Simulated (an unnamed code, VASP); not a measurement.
# Sn2Pt: VASP beside the unnamed code

Aim: how closely do two programs agree when they are given the same cell, functional and k mesh? The two relaxations start from unlike cells of this crystal (the structure described is the unnamed code's start), so only their ends are compared.

Main program and level: unnamed code; plane waves, with VASP 6.6.1 beside it; BLYP with D3(BJ) and BLYP.

## (1) Set-up

Symmetry: Fm-3m, No. 225, cubic system. The conventional cell has a = 6.439 Å, b = 6.439 Å, c = 6.439 Å, α = 90.00°, β = 90.00°, γ = 90.00°. Sn has 4 Pt at 2.79 Å nearest. Pt has 8 Sn at 2.79 Å nearest. Farther neighbours are not listed.

## (2) the unnamed code: relaxation of cell and atoms, BLYP with D3(BJ)

The unnamed code runs on its default PAW (the set named soft_2) files.

The relaxed volume is the usual yardstick between codes: in a stiff, nearly cubic crystal its relative difference is about their pressure difference at one cell divided by the bulk modulus.

Input file input.yaml:

```yaml
crystal:
  lattice:
    - [0.0, 3.2195, 3.2195]
    - [3.2195, 0.0, 3.2195]
    - [3.2195, 3.2195, 0.0]
  atoms:
    - { symbol: Sn, position: [0.25, 0.25, 0.25] }
    - { symbol: Sn, position: [0.75, 0.75, 0.75] }
    - { symbol: Pt, position: [0.0, 0.0, 0.0] }
kpoints:
  mp_grid: { grid: [10, 10, 10] }
hamiltonian:
  xc: blyp
  dispersion: d3bj
scf:
  occupations: { method: gaussian, width: 0.1 }
output:
  forces: true
  stress: true
  eigenvalues: true
relax:
  adjacent_minimum: "off"
  f_tol: 0.005
  max_steps: 60
  cell: { stress_tol: 0.03 }
```

Launch:

```console
$ dft run input.yaml --threads 4 --pin off --max-ram 8192MiB --backend cpu --events-out ev --progress --plain --runs-dir out
```

Numbers of over 12 decimals in the logs are rounded to 6 here.

What it wrote:

```text
Engine: dft, x86_64-unknown-linux-gnu
Pseudopotentials: kind: paw
Pseudopotential: Sn, paw, valence charge 14, recommended cutoff 420 eV (normal), Sn.paw
Pseudopotential: Pt, paw, valence charge 18, recommended cutoff 420 eV (normal), Pt.paw
Functional definition: BLYP
  parameter beta = 0.0042
  parameter a = 0.04918
  parameter b = 0.132
  parameter c = 0.2533
  parameter d = 0.349
  exchange = b88_x(beta = beta)
  correlation = lyp_c(a = a, b = b, c = c, d = d)
Crystal: 3 atoms, lattice volume = 66.741 Å³
Basis set: ecut = 420 eV, 1291 PW (Γ), exchange–correlation on 64×64×64 points (8 copies of the dense FFT grid, shifted against one another)
Bands: 28, of which v1, the nominal top of the filled ones, is band 23 counted from 1 (22 counted from 0)
Symmetry: 48 space group operations
Space group: Fm-3m (ITA 225), of the structure as read, at distance tolerance 4.1e-5 Å
k-points: 47 of 1000
Non-local potential: Sn, projectors of the file, l = 0: 2, l = 1: 2, l = 2: 2, l = 3: 2
Non-local potential: Pt, projectors of the file, l = 0: 3, l = 1: 2, l = 2: 2, l = 3: 1
PAW form: soft (Blöchl's): semilocal exchange-correlation on the pseudo side does not see the compensation charge
PAW frozen core: Sn, regenerated for the run's functional, and the local potential with it (the file was generated under x = pbe(κ = 0.804, μ = 0.219515), c = pbe(β = 0.066725))
PAW frozen core: Pt, regenerated for the run's functional, and the local potential with it (the file was generated under x = pbe(κ = 0.804, μ = 0.219515), c = pbe(β = 0.066725))
PAW one-centre angular grid: Sn, 590 points (default); XC on 64 Gauss nodes
PAW one-centre angular grid: Pt, 590 points (default); XC on 64 Gauss nodes
Initial density: superposition of atomic densities (neutral atoms: chi_scale 0, normalization atom), corrected by the library's trained network
Initial wavefunctions: pseudopotential atomic-orbital guess
Functional: x = b88, c = lyp
SCF iter   1: F=—  HF=-24634.594255 eV  |F-HF|=—  |Δ(HF+E_count)|=         —  Δρ=1.01e-2  dr2=9.80e-2  ethr=1.77e-3  ⟨swp⟩=6.1  Hψ=5585  notcnv=0
preconditioner: auto → none  [insulator: Δε(μ)=0.190 eV  Ē_g=17.222 eV  σ=0.100 eV  W_gap=0.72  n_scr=14 (ndim 8)  ℏωp=28.0 eV  f_vac=0.043  D(μ)=0.58/eV (n_scr^D=0)  ε∞_Penn≈3.6]
SCF iter   2: F=—  HF=-24634.602739 eV  |F-HF|=—  |Δ(HF+E_count)|=   8.48e-3  Δρ=1.11e-2  dr2=1.31e-1  ethr=2.13e-4  ⟨swp⟩=2.0  Hψ=2244  notcnv=0  defer=30
SCF iter   3: F=—  HF=-24634.576975 eV  |F-HF|=—  |Δ(HF+E_count)|=   2.58e-2  Δρ=2.80e-3  dr2=2.87e-3  ethr=2.13e-4  ⟨swp⟩=2.0  Hψ=1808  notcnv=0  defer=30
SCF iter   4: F=—  HF=-24634.577178 eV  |F-HF|=—  |Δ(HF+E_count)|=   2.03e-4  Δρ=2.40e-4  dr2=3.38e-5  ethr=6.25e-6  ⟨swp⟩=2.1  Hψ=1887  notcnv=0  defer=19
SCF iter   5: F=—  HF=-24634.577186 eV  |F-HF|=—  |Δ(HF+E_count)|=   7.66e-6  Δρ=6.47e-5  dr2=4.56e-6  ethr=7.35e-8  ⟨swp⟩=2.0  Hψ=1712  notcnv=0  defer=18
SCF iter   6: F=—  HF=-24634.577186 eV  |F-HF|=—  |Δ(HF+E_count)|=   2.78e-7  Δρ=1.39e-5  dr2=1.72e-7  ethr=9.91e-9  ⟨swp⟩=2.0  Hψ=1574  notcnv=0  defer=18
SCF iter   7: F=-24634.577186 eV  HF=-24634.577186 eV  |F-HF|=2.11e-10  |Δ(HF+E_count)|=  5.75e-10  Δρ=2.00e-6  dr2=1.30e-9  ethr=2.17e-10  ⟨swp⟩=7.2  Hψ=5324  notcnv=0
SCF 1 converged in 7 iterations: F = -24634.577186 eV  dr2 = 1.30e-9
  greatest PAW one-centre occupation: 1.000 electrons in one spin orbital (limit 2), on the Pt atom at site 2 (counted from 0), in its partial waves of l = 0
relax step   1: F+E_penalty+E_count = -24634.57718561 eV  Δ(F+E_penalty+E_count) = +0.000e0 eV  max|allowed force component| = 2.005e-17 eV/Å  Δτ_max = 0.0000 Å  P = +3.258 GPa  Ω = 66.741 Å³  (7 SCF iters, dr2 threshold 1.00e-7 eV, accepted)
[...]
relax step   2: F+E_penalty+E_count = -24634.55329291 eV  Δ(F+E_penalty+E_count) = +2.389e-2 eV  max|allowed force component| = 9.098e-17 eV/Å  Δτ_max = 0.0000 Å  P = -3.961 GPa  Ω = 72.028 Å³  energy of the carried Pulay correction = -2.035e-3 eV  (6 SCF iters, dr2 threshold 3.00e-7 eV, rejected (line search))
[...]
relax step   3: F+E_penalty+E_count = -24634.59631676 eV  Δ(F+E_penalty+E_count) = -1.913e-2 eV  max|allowed force component| = 1.049e-16 eV/Å  Δτ_max = 0.0000 Å  P = -0.325 GPa  Ω = 69.028 Å³  energy of the carried Pulay correction = -8.997e-4 eV  (9 SCF iters, accepted)
[...]
relax step   4: F+E_penalty+E_count = -24634.59663664 eV  Δ(F+E_penalty+E_count) = -3.199e-4 eV  max|allowed force component| = 1.118e-16 eV/Å  Δτ_max = 0.0000 Å  P = -0.004 GPa  Ω = 68.802 Å³  energy of the carried Pulay correction = -8.122e-4 eV  (4 SCF iters, dr2 threshold 2.64e-7 eV, accepted)
[...]
relax step   5: F+E_penalty+E_count = -24634.59741183 eV  Δ(F+E_penalty+E_count) = -7.752e-4 eV  max|allowed force component| = 8.712e-17 eV/Å  Δτ_max = 0.0000 Å  P = -0.007 GPa  Ω = 68.802 Å³  stress off target by 7.39e-3 GPa  SCF on the basis re-selected at this cell (its energy is not comparable with the rows above)  (6 SCF iters)
basis re-selected at this cell: Δ(F+E_penalty+E_count) = -7.752e-4 eV, ΔP = -0.003 GPa vs the last step (what re-selecting the basis moved, of the pressure what is left beyond the Pulay correction that the steps carried, after the strain that the cell walked since its last selection, with what the two solves' SCF thresholds leave and, on support functions, any second-order correction that the steps lacked; it is no m [...]
SCF converged after 6 iterations
Free energy (F): -24634.597412 eV
Harris-Foulkes:  -24634.597412 eV  (|F-HF|=0.00e0)
Internal energy: -24634.594283 eV  (E = F + TS)
E sigma→0 (E₀):  -24634.595847 eV
Entropy (-TS):   -0.003129 eV (-1.043 meV/atom)
Fermi energy:    14.347927 eV
--- Per-component energies (eV) ---
  E_band       = -370.137660
  E_kinetic    = 1017.673492
  E_local      = -3891.491370  (includes V_loc(G=0)·N_el)
  E_nonlocal   = 132.191163
  E_hartree    = 1927.428047
  E_xc         = -1019.970257
  E_vxc        = -488.576115  (∫ρ·V_xc dr)
  E_paw        = -17795.752374  (= ΣΔE_a)
  E_vpaw       = -994.791117  (= ΣTr[D̂ρ^β])
  E_aug_tail   = 0.000174  (compensation charges beyond the density's cutoff)
  E_ewald      = -5001.206648
  E_disp       = -3.353419  (pairwise vdW)
  E_core_change = -0.113091  (= ΣΔE_core)
  E_smearing   = -0.003129  (= −TS)
  E_closure    = 0.000000  (closes the sum)
  Σ components = -24634.597412   (vs F -24634.597412, Δ=0.00e0)
--- Forces (eV/Å), atoms counted from 1 ---
  atom   1  Sn     0.00000000     0.00000000     0.00000000
  atom   2  Sn    -0.00000000    -0.00000000    -0.00000000
  atom   3  Pt    -0.00000000     0.00000000     0.00000000
  max |Σ_I F_I| component: 3.24e-17 eV/Å
--- Stress (GPa, compression-positive) ---
       -0.007394       0.000000       0.000000
        0.000000      -0.007394       0.000000
        0.000000       0.000000      -0.007394
  P = ⅓ Tr σ = -0.0074 GPa (-0.074 kbar)
--- Band table (eV; the first three rows and the last of 47) ---
  k-point 0: bands = [... 19 lower, 10.9552, 11.1174, 16.7550, 16.7550, 16.7550, 17.1360, 17.1360, 17.1360, ... 1 higher]
  k-point 1: bands = [... 19 lower, 10.9303, 11.5750, 15.2644, 16.1804, 16.1804, 17.3022, 17.3986, 17.3986, ... 1 higher]
  k-point 2: bands = [... 19 lower, 10.8817, 12.1572, 13.8534, 15.3971, 15.3971, 16.8394, 17.3955, 17.3955, ... 1 higher]
  k-point 46: bands = [... 19 lower, 10.8150, 10.9809, 11.0666, 12.2796, 15.5722, 17.4452, 18.2265, 20.3376, ... 1 higher]
--- Relaxed structure (4 steps of the walk, 3 accepted, 1 SCFs on fresh bases) ---
  F+E_penalty+E_count = -24634.59741183 eV   max|allowed force component| = 8.712e-17 eV/Å   (the final SCF, on the basis selected at the relaxed cell)
  cell:  # Å, volume = 68.8023 Å³
    - [0, 3.252302, 3.252302]
    - [3.252302, 0, 3.252302]
    - [3.252302, 3.252302, 0]
  atoms:
    - { symbol: Sn, position: [0.25, 0.25, 0.25] }
    - { symbol: Sn, position: [0.750000, 0.750000, 0.750000] }
    - { symbol: Pt, position: [0, 0, 0] }
```

Wall time 4.6 s (4 threads of Intel Xeon 6975P-C (Granite Rapids), shared host); peak memory 0.5 GiB.

The column dr2 measures how far the density is from self-consistency, as an energy; F and HF (Harris–Foulkes) agree once it is small.

## (3) VASP: relaxation of cell and atoms, BLYP with D3(BJ)

Its own start cell and the same functional (in two slightly different forms), mesh and smearing now go to VASP, with its own data sets.

Lines of VASP's logs that name or quote its potential files are left out.

Input file INCAR:

```
SYSTEM = Sn2Pt
PREC = Accurate
ENCUT = 500
EDIFF = 1E-07
NELM = 120
ISMEAR = 0
SIGMA = 0.1
LREAL = .FALSE.
ALGO = Normal
GGA = B5
ALDAX = 1
AGGAX = 1
AGGAC = 1
ALDAC = 0
IVDW = 12
VDW_S6 = 1
VDW_S8 = 2.6996
VDW_A1 = 0.4298
VDW_A2 = 4.2359
NBANDS = 25
LASPH = .TRUE.
LORBIT = 11
LWAVE = .FALSE.
LCHARG = .FALSE.
ISIF = 3
IBRION = 2
NSW = 80
EDIFFG = -0.005
GGA_COMPAT = .FALSE.
NELMIN = 4
KPAR = 2
```

Input file POSCAR:

```
Sn2Pt
1.0
    0.0000000000      3.2560082201      3.2560082201
    3.2560082201      0.0000000000      3.2560082201
    3.2560082201      3.2560082201      0.0000000000
Sn Pt
2 1
Direct
    0.2500000000      0.2500000000      0.2500000000
    0.7500000000      0.7500000000      0.7500000000
    0.0000000000      0.0000000000      0.0000000000
```

Input file KPOINTS:

```
Automatic mesh
0
Gamma
10 10 10
0 0 0
```

Potentials, in the order of the species: Sn_d and Pt (PBE family, release 64).

Launch:

```console
$ mpirun -np 2 vasp_std
```

What it wrote:

```text
[banner, memory and clock lines left out]
running    2 mpi-ranks, on    1 nodes
 distrk:  each k-point on    1 cores,    2 groups
 distr:  one band on    1 cores,    1 groups

 POSCAR found type information on POSCAR SnPt
 POSCAR found :  2 types and       3 ions
|                                                                             |
|               ----> ADVICE to this user running VASP <----                  |
|                                                                             |
|     You enforced a specific xc type in the INCAR file but a different       |
|     [... a line on the potential file left out ...]
|     I HOPE YOU KNOW WHAT YOU ARE DOING!                                     |
|                                                                             |

 LDA part: xc-table for (Slater(with rela. corr.)+VWN5), standard interpolation
 POSCAR, INCAR and KPOINTS ok, starting setup
 FFT: planning ... GRIDC
 FFT: planning ... GRID_SOFT
 FFT: planning ... GRID
 WAVECAR not read
 entering main loop
       N       E                     dE             d eps       ncg     rms          rms(c)
DAV:   1     0.344698688906E+03    0.34470E+03   -0.18876E+04  2391   0.224E+03
DAV:   2     0.254167468992E+02   -0.31928E+03   -0.31174E+03  2431   0.516E+02
DAV:   3    -0.115357928790E+02   -0.36953E+02   -0.36485E+02  2848   0.159E+02
DAV:   4    -0.126812127097E+02   -0.11454E+01   -0.11413E+01  2693   0.306E+01
DAV:   5    -0.127199554483E+02   -0.38743E-01   -0.38740E-01  3338   0.541E+00    0.745E+00
DAV:   6    -0.124304867024E+02    0.28947E+00   -0.12453E+00  2483   0.766E+00    0.313E+00
DAV:   7    -0.123501509912E+02    0.80336E-01   -0.16827E-01  3035   0.388E+00    0.204E+00
DAV:   8    -0.123249830836E+02    0.25168E-01   -0.63313E-02  2632   0.204E+00    0.241E-01
DAV:   9    -0.123248570507E+02    0.12603E-03   -0.65323E-03  3066   0.941E-01    0.152E-01
DAV:  10    -0.123249711892E+02   -0.11414E-03   -0.10340E-03  2856   0.250E-01    0.395E-02
DAV:  11    -0.123249878015E+02   -0.16612E-04   -0.60383E-05  2534   0.719E-02    0.817E-03
DAV:  12    -0.123249870649E+02    0.73658E-06   -0.11259E-05  2854   0.394E-02    0.550E-03
DAV:  13    -0.123249865946E+02    0.47029E-06   -0.10607E-06  2153   0.647E-03    0.665E-04
DAV:  14    -0.123249865424E+02    0.52199E-07   -0.41635E-08  1879   0.207E-03
   1 F= -.15665567E+02 E0= -.15664003E+02  d E =-.156656E+02
 curvature:   0.00 expect dE= 0.000E+00 dE for cont linesearch  0.000E+00
 trial: gam= 0.00000 g(F)=  0.462E-48 g(S)=  0.136E-04 ort = 0.000E+00 (trialstep = 0.100E+01)
 search vector abs. value=  0.136E-04
 bond charge predicted
       N       E                     dE             d eps       ncg     rms          rms(c)
DAV:   1    -0.123223336417E+02    0.26530E-02   -0.57195E-03  2718   0.102E+00    0.992E-02
DAV:   2    -0.123220915649E+02    0.24208E-03   -0.76157E-04  2586   0.294E-01    0.394E-02
DAV:   3    -0.123220541843E+02    0.37381E-04   -0.78710E-05  3043   0.116E-01    0.183E-02
DAV:   4    -0.123220451820E+02    0.90023E-05   -0.28219E-05  3152   0.685E-02    0.340E-03
DAV:   5    -0.123220458964E+02   -0.71443E-06   -0.20153E-06  2685   0.158E-02    0.172E-03
DAV:   6    -0.123220461422E+02   -0.24584E-06   -0.11190E-07  1291   0.294E-03    0.700E-04
DAV:   7    -0.123220462726E+02   -0.13033E-06   -0.59063E-08  1233   0.166E-03    0.172E-04
DAV:   8    -0.123220462527E+02    0.19872E-07   -0.86113E-09  1201   0.921E-04
   2 F= -.15665566E+02 E0= -.15664003E+02  d E =0.166485E-05
 trial-energy change:    0.000002  1 .order    0.000000   -0.000014    0.000014
 step:   0.4147(harm=  0.4935)  dis= 0.00000  next Energy=   -15.665570 (dE=-0.271E-05)
 bond charge predicted
       N       E                     dE             d eps       ncg     rms          rms(c)
DAV:   1    -0.123238697941E+02   -0.18235E-02   -0.19673E-03  2715   0.600E-01    0.581E-02
DAV:   2    -0.123237894084E+02    0.80386E-04   -0.26031E-04  2583   0.173E-01    0.231E-02
DAV:   3    -0.123237764101E+02    0.12998E-04   -0.26951E-05  3040   0.678E-02    0.107E-02
DAV:   4    -0.123237721946E+02    0.42155E-05   -0.96850E-06  3145   0.401E-02    0.200E-03
DAV:   5    -0.123237711748E+02    0.10199E-05   -0.68260E-07  2480   0.919E-03    0.101E-03
DAV:   6    -0.123237709573E+02    0.21746E-06   -0.37908E-08  1194   0.171E-03    0.403E-04
DAV:   7    -0.123237708796E+02    0.77653E-07   -0.19746E-08  1190   0.962E-04
   3 F= -.15665570E+02 E0= -.15664007E+02  d E =-.269776E-05
 curvature:  -0.24 expect dE=-0.563E-07 dE for cont linesearch -0.563E-07
 trial: gam=-0.11402 g(F)=  0.158E-47 g(S)=  0.234E-06 ort = 0.178E-05 (trialstep = 0.883E+00)
 search vector abs. value=  0.412E-08
 reached required accuracy - stopping structural energy minimisation
```

Hardware: 2 MPI ranks of AMD EPYC 7B13 (Zen 3), shared host.

Parts of OUTCAR (step 3):

```text
ion  position               nearest neighbor table
   1  0.250  0.250  0.250-   3 2.82   3 2.82   3 2.82   3 2.82   2 3.26   2 3.26   2 3.26   2 3.26
                             2 3.26   2 3.26
   2  0.750  0.750  0.750-   3 2.82   3 2.82   3 2.82   3 2.82   1 3.26   1 3.26   1 3.26   1 3.26
                             1 3.26   1 3.26
   3  0.000  0.000  0.000-   2 2.82   2 2.82   2 2.82   1 2.82   2 2.82   1 2.82   1 2.82   1 2.82

  LATTYP: Found a face centered cubic cell.
 ALAT       =     6.5120164402

 Subroutine GETGRP returns: Found 48 space group operations
 (whereof 48 operations were pure point group operations)

The static configuration has the point symmetry O_h .

 Found     47 irreducible k-points:

   k-points           NKPTS =     47   k-points in BZ     NKDIM =     47   number of bands    NBANDS=     25

   dimension x,y,z NGX =    36 NGY =   36 NGZ =   36
   dimension x,y,z NGXF=    72 NGYF=   72 NGZF=   72

   ENCUT  =  500.0 eV  36.75 Ry    6.06 a.u.   8.40  8.40  8.40*2*pi/ulx,y,z

   NELECT =      38.0000    total number of electrons

 k-points in reciprocal lattice and weights: Automatic mesh
   0.00000000  0.00000000  0.00000000       0.001
   0.10000000  0.00000000  0.00000000       0.008
   0.20000000  0.00000000  0.00000000       0.008
   0.30000000  0.00000000  0.00000000       0.008
   0.40000000  0.00000000  0.00000000       0.008
   0.50000000  0.00000000  0.00000000       0.004
   0.10000000  0.10000000  0.00000000       0.006
   0.20000000  0.10000000  0.00000000       0.024
   0.30000000  0.10000000  0.00000000       0.024
[...]
-0.30000000  0.40000000  0.20000000       0.024
  -0.30000000  0.50000000  0.20000000       0.012

 Edisp (eV)   -3.34352

 average (electrostatic) potential at core
       1 -98.0546       2 -98.0546       3 -65.2829

 E-fermi :   9.5120

 k-point     1 :       0.0000    0.0000    0.0000
  band No.  band energies     occupation
    ...
     13       4.5239      2.00000
     14       4.5239      2.00000
     15       6.1208      2.00000
     16       6.1208      2.00000
     17       6.3032      2.00000
     18      11.9061      0.00000
     19      11.9061      0.00000
     20      11.9061      0.00000
     21      12.2896      0.00000
     22      12.2896      0.00000
    ...

 k-point     2 :       0.1000    0.0000    0.0000
  band No.  band energies     occupation
    ...
     13       4.5734      2.00000
     14       4.5734      2.00000
     15       6.0959      2.00000
     16       6.0959      2.00000
     17       6.7548      2.00000
     18      10.4245      0.00000
     19      11.3343      0.00000
     20      11.3343      0.00000
     21      12.4602      0.00000
     22      12.5491      0.00000
    ...

 k-point     3 :       0.2000    0.0000    0.0000
  band No.  band energies     occupation
    ...
     14       4.7031      2.00000
     15       6.0472      2.00000
     16       6.0472      2.00000
     17       7.3288      2.00000
     18       9.0216      2.00000
     19      10.5528      0.00000
     20      10.5528      0.00000
     21      11.9997      0.00000
     22      12.5458      0.00000
     23      12.5458      0.00000
    ...

 Edisp (eV)   -3.34180

  Total      -0.00220    -0.00220    -0.00220     0.00000     0.00000     0.00000
  in kB      -0.05109    -0.05109    -0.05109     0.00000     0.00000     0.00000
  external pressure =       -0.05 kB  Pullay stress =        0.00 kB

  energy-cutoff  :      500.00
  volume of cell :       69.01
      direct lattice vectors                 reciprocal lattice vectors
    -0.000000000  3.255644097  3.255644097    -0.153579441  0.153579441  0.153579441
     3.255644097 -0.000000000  3.255644097     0.153579441 -0.153579441  0.153579441
     3.255644097  3.255644097  0.000000000     0.153579441  0.153579441 -0.153579441

 POSITION                                       TOTAL-FORCE (eV/Angst)
 -----------------------------------------------------------------------------------
      1.62782      1.62782      1.62782        -0.000000     -0.000000     -0.000000
      4.88347      4.88347      4.88347         0.000000      0.000000      0.000000
      0.00000      0.00000      0.00000         0.000000      0.000000      0.000000
 -----------------------------------------------------------------------------------
    total drift:                                0.000000      0.000000      0.000000

  FREE ENERGIE OF THE ION-ELECTRON SYSTEM (eV)
  ---------------------------------------------------
  free  energy   TOTEN  =       -15.6655700580 eV

  energy  without entropy=      -15.6624429677  energy(sigma->0) =      -15.66400651

 reached required accuracy - stopping structural energy minimisation

 total charge
# of ion       s       p       d       tot
------------------------------------------
    1        1.201   1.052  10.030  12.283
    2        1.201   1.052  10.030  12.283
    3        0.695   0.553   8.173   9.420
--------------------------------------------------
tot          3.098   2.656  28.232  33.986

[... 3 further parts left out ...]
```

CONTCAR:

```
Sn2Pt
   1.00000000000000
    -0.0000000000000000    3.2556440974553449    3.2556440974553449
     3.2556440974553449   -0.0000000000000000    3.2556440974553449
     3.2556440974553449    3.2556440974553449    0.0000000000000000
  Sn              Pt
     2     1
Direct
     0.2500000000000000    0.2500000000000000    0.2500000000000000
     0.7500000000000000    0.7500000000000000    0.7500000000000000
     0.0000000000000000    0.0000000000000000    0.0000000000000000
```

Dispersion corrections of this kind ignore metallic screening and tend to overbind metals.

## (4) Differences

Known differences besides the potentials themselves: the data sets hold 46 valence electrons in the unnamed code (on its default PAW (the set named soft_2) files) and 38 in VASP; the cutoff is 420 eV in the unnamed code and 500 eV in VASP; the unnamed code makes its cores anew for this functional, VASP keeps those of its PBE data sets; VASP's log shows a relativistic correction to its local exchange, the unnamed code's none; the unnamed code adds a Pulay correction to the stress that steers its cell, VASP none. Total energies have different zeros and are not compared.

Compared:

| quantity | unnamed code | VASP | difference |
| --- | --- | --- | --- |
| volume (Å³) | 68.80 | 69.01 | -0.31 % |
| edge a after relaxation, in the typed setting (Å) | 4.599 | 4.604 | -0.10 % |

(Part 1 of 2 ends here.)

[Lines on the potential files, build, host, timing and source positions are cut from VASP's logs without a mark.]

[Logs are printed without paths, hosts, clocks, repeated set-up lines and the standing remarks that a program may print on its own settings, such as how far it seeks lower states.]

[Hosts, paths, dates, database ids (printed as entryN), source tags and the programs' standing remarks are cut or masked in the printed files.]

[VASP runs that did not converge can be left out without a line of their own.]
